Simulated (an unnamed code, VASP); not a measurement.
# Cross-check of SrO between VASP and the unnamed code, part 2 of 2

One calculation is typed for both programs; each brings its own data sets. How far apart do they land? The structure shown is the end of the unnamed-code relaxation below.

VASP 6.6.1 and the unnamed code.

So far: The starting structure; the unnamed code: relaxation, HSE06.

## Step 3: VASP: single point, HSE06

Level of this step: HSE06; plane waves and PAW (Sr_sv, O) (VASP).

The same cell, functional and mesh now go to VASP, with its own data sets.

Lines of VASP's logs that name or quote its potential files are left out.

The run reads the wave functions of an earlier VASP run, which isn't shown here.

File INCAR:

```
SYSTEM = SrO
PREC = Accurate
ENCUT = 520
EDIFF = 1E-06
NELM = 100
ISMEAR = 0
SIGMA = 0.01
LREAL = .FALSE.
ALGO = Normal
LHFCALC = .TRUE.
AEXX = 0.25
GGA = PE
HFSCREEN = 0.208
LASPH = .TRUE.
NBANDS = 14
PRECFOCK = Fast
LORBIT = 11
LWAVE = .FALSE.
LCHARG = .FALSE.
KPAR = 8
ISIF = 2
```

File POSCAR:

```
SrO
1.0
    0.0000000000      2.5768182193      2.5768182193
    2.5768182193      0.0000000000      2.5768182193
    2.5768182193      2.5768182193      0.0000000000
Sr O
1 1
Direct
    0.5000000000      0.5000000000      0.5000000000
    0.0000000000      0.0000000000      0.0000000000
```

File KPOINTS:

```
Automatic mesh
0
Gamma
6 6 6
0 0 0
```

Potentials, in the order of the species: Sr_sv and O (PBE family, release 64).

On the command line:

```sh
$ mpirun -np 8 vasp_std
```

Numbers of over 12 decimals in the logs are rounded to 6 here.

Output:

```text
[banner, memory and clock lines left out]
running    8 mpi-ranks, on    1 nodes
 distrk:  each k-point on    1 cores,    8 groups
 distr:  one band on    1 cores,    1 groups

 POSCAR found type information on POSCAR SrO
 POSCAR found :  2 types and       2 ions
|                                                                             |
|           W    W    AA    RRRRR   N    N  II  N    N   GGGG   !!!           |
|           W    W   A  A   R    R  NN   N  II  NN   N  G    G  !!!           |
|           W    W  A    A  R    R  N N  N  II  N N  N  G       !!!           |
|           W WW W  AAAAAA  RRRRR   N  N N  II  N  N N  G  GGG   !            |
|           WW  WW  A    A  R   R   N   NN  II  N   NN  G    G                |
|           W    W  A    A  R    R  N    N  II  N    N   GGGG   !!!           |
|                                                                             |
|     For optimal performance we recommend to set                             |
|       NCORE = 2 up to number-of-cores-per-socket                            |
|     NCORE specifies how many cores store one orbital (NPAR=cpu/NCORE).      |
|     This setting can greatly improve the performance of VASP for DFT.       |
|     The default, NCORE=1 might be grossly inefficient on modern             |
|     multi-core architectures or massively parallel machines. Do your        |
|     Unfortunately you need to use the default for GW and RPA                |
|     calculations (for HF NCORE is supported but not extensively tested      |
|     yet).                                                                   |
|                                                                             |

 LDA part: xc-table for (Slater+PW92), standard interpolation
 found WAVECAR, reading the header
 POSCAR, INCAR and KPOINTS ok, starting setup
 FFT: planning ... GRIDC
 FFT: planning ... GRID_SOFT
 FFT: planning ... GRID
 reading WAVECAR
 the WAVECAR file was read successfully
 initial charge from wavefunction
 entering main loop
       N       E                     dE             d eps       ncg     rms          rms(c)
DAV:   1    -0.141875101058E+02   -0.14188E+02   -0.23032E-01   454   0.578E+00    0.245E+00
DAV:   2    -0.141835161827E+02    0.39939E-02   -0.22180E-02   574   0.145E+00    0.121E+00
DAV:   3    -0.141831261974E+02    0.38999E-03   -0.32633E-03   496   0.525E-01    0.615E-01
DAV:   4    -0.141825943016E+02    0.53190E-03   -0.61513E-04   556   0.231E-01    0.343E-01
DAV:   5    -0.141824801443E+02    0.11416E-03   -0.25811E-04   490   0.136E-01    0.207E-01
DAV:   6    -0.141824395510E+02    0.40593E-04   -0.23755E-05   710   0.579E-02    0.117E-01
DAV:   7    -0.141824296268E+02    0.99241E-05   -0.92872E-06   544   0.336E-02    0.633E-02
DAV:   8    -0.141824274911E+02    0.21358E-05   -0.36737E-06   556   0.195E-02    0.360E-02
DAV:   9    -0.141824270629E+02    0.42814E-06   -0.10549E-06   302   0.109E-02
   1 F= -.14182427E+02 E0= -.14182427E+02  d E =-.822989E-15
```

From OUTCAR (step 3):

```text
ion  position               nearest neighbor table
   1  0.500  0.500  0.500-   2 2.58   2 2.58   2 2.58   2 2.58   2 2.58   2 2.58
   2  0.000  0.000  0.000-   1 2.58   1 2.58   1 2.58   1 2.58   1 2.58   1 2.58

  LATTYP: Found a face centered cubic cell.
 ALAT       =     5.1536364386

 Subroutine GETGRP returns: Found 48 space group operations
 (whereof 48 operations were pure point group operations)

The static configuration has the point symmetry O_h .

 Found     16 irreducible k-points:

   k-points           NKPTS =     16   k-points in BZ     NKDIM =    216   number of bands    NBANDS=     14

   dimension x,y,z NGX =    28 NGY =   28 NGZ =   28
   dimension x,y,z NGXF=    56 NGYF=   56 NGZF=   56

   ENCUT  =  520.0 eV  38.22 Ry    6.18 a.u.   6.78  6.78  6.78*2*pi/ulx,y,z

   NELECT =      16.0000    total number of electrons

 k-points in reciprocal lattice and weights: Automatic mesh
   0.00000000  0.00000000  0.00000000       0.005
   0.16666667  0.00000000  0.00000000       0.037
   0.33333333  0.00000000  0.00000000       0.037
   0.50000000  0.00000000  0.00000000       0.019
   0.16666667  0.16666667  0.00000000       0.028
   0.33333333  0.16666667  0.00000000       0.111
   0.50000000  0.16666667  0.00000000       0.111
  -0.33333333  0.16666667  0.00000000       0.111
  -0.16666667  0.16666667  0.00000000       0.056
[...]
-0.33333333  0.33333333  0.16666667       0.111
  -0.33333333  0.50000000  0.16666667       0.056

  exchange ACFDT corr.  =         0.00000000  see jH, gK, PRB 81, 115126

 average (electrostatic) potential at core
       1 -32.2365       2 -64.4572

 E-fermi :   0.6171

 k-point     1 :       0.0000    0.0000    0.0000
  band No.  band energies     occupation
    ...
      4     -14.1417      2.00000
      5     -14.1417      2.00000
      6       0.5668      2.00000
      7       0.5668      2.00000
      8       0.5668      2.00000
      9       5.9815      0.00000
     10       8.4216      0.00000
     11       8.4216      0.00000
     12       8.4216      0.00000
     13      10.6569      0.00000
    ...

 k-point     2 :       0.1667    0.0000    0.0000
  band No.  band energies     occupation
    ...
      4     -14.1608      2.00000
      5     -13.7934      2.00000
      6      -0.1528      2.00000
      7       0.2307      2.00000
      8       0.2307      2.00000
      9       7.1517      0.00000
     10       8.1886      0.00000
     11       8.9821      0.00000
     12       8.9821      0.00000
     13      11.3959      0.00000
    ...

 k-point     3 :       0.3333    0.0000    0.0000
  band No.  band energies     occupation
    ...
      4     -14.1982      2.00000
      5     -13.3277      2.00000
      6      -1.2345      2.00000
      7      -0.3564      2.00000
      8      -0.3564      2.00000
      9       8.3746      0.00000
     10       9.3583      0.00000
     11      10.3545      0.00000
     12      10.3545      0.00000
     13      13.0717      0.00000
    ...

  Total        0.1142018      0.1142018      0.1142018     -0.0000000      0.0000000     -0.0000000
  in kB        5.3468997      5.3468997      5.3468997     -0.0000000      0.0000000     -0.0000000
  external PRESSURE =       5.3468997 kB  Pullay stress =       0.0000000 kB

  energy-cutoff  :      520.00
  volume of cell :       34.22
      direct lattice vectors                 reciprocal lattice vectors
     0.000000000  2.576818219  2.576818219    -0.194037746  0.194037746  0.194037746
     2.576818219  0.000000000  2.576818219     0.194037746 -0.194037746  0.194037746
     2.576818219  2.576818219  0.000000000     0.194037746  0.194037746 -0.194037746

 POSITION                                       TOTAL-FORCE (eV/Angst)
 -----------------------------------------------------------------------------------
      2.57682      2.57682      2.57682         0.000000     -0.000000      0.000000
      0.00000      0.00000      0.00000        -0.000000      0.000000     -0.000000
 -----------------------------------------------------------------------------------
    total drift:                               -0.000000     -0.000000     -0.000000

  FREE ENERGIE OF THE ION-ELECTRON SYSTEM (eV)
  ---------------------------------------------------
  free  energy   TOTEN  =       -14.1824270629 eV

  energy  without entropy=      -14.1824270629  energy(sigma->0) =      -14.18242706

 total charge
# of ion       s       p       d       tot
------------------------------------------
    1        2.013   5.861   0.225   8.100
    2        1.554   3.453   0.000   5.007
--------------------------------------------------
tot          3.568   9.314   0.225  13.107

[... 3 further parts left out ...]
```

The run ends at a pressure of 0.53 GPa.

## Step 4: Comparison

Known differences besides the potentials themselves: exact exchange at q = 0 is treated differently, which shows on coarse meshes; VASP keeps PBE cores, the unnamed code makes them for the functional; fixed occupations in the unnamed code, narrow Gaussian smearing in VASP; the cutoff is 420 eV in the unnamed code and 520 eV in VASP; the unnamed code's pressure holds a Pulay correction, VASP's none; VASP takes a coarser grid for exact exchange (PRECFOCK = Fast). Total energies have different zeros and are not compared.

Both answers:

| quantity | unnamed code | VASP | difference |
| --- | --- | --- | --- |
| pressure (GPa) | 0.00 | 0.53 | -0.54 |
| gap on the k mesh (eV) | 4.794 | 4.743 | +0.051 |

A gap on the mesh is an upper bound, since the band edges may lie between its points.

## Step 5: Outcome

| Quantity | Value |
| --- | --- |
| difference in gap on the k mesh (single point, HSE06) | 0.051 eV |
| difference in pressure (single point, HSE06) | -0.54 GPa |

In words: The difference in gap on the k mesh is 0.051 eV (single point, HSE06), within the 0.08 eV picked in this series as the mark of a large difference. 1 further pair of this series is not shown here. Such differences can come from data sets, numerical settings and the points named under the comparisons, not from the functional's error against experiment.

[Lines on the potential files, build, host, timing and source positions are cut from VASP's logs without a mark.]

[Logs are printed without paths, hosts, clocks, repeated set-up lines and the standing remarks that a program may print on its own settings, such as how far it seeks lower states.]

[Hosts, paths, dates, database ids (printed as entryN), source tags and the programs' standing remarks are cut or masked in the printed files.]

[VASP runs that did not converge can be left out without a line of their own.]
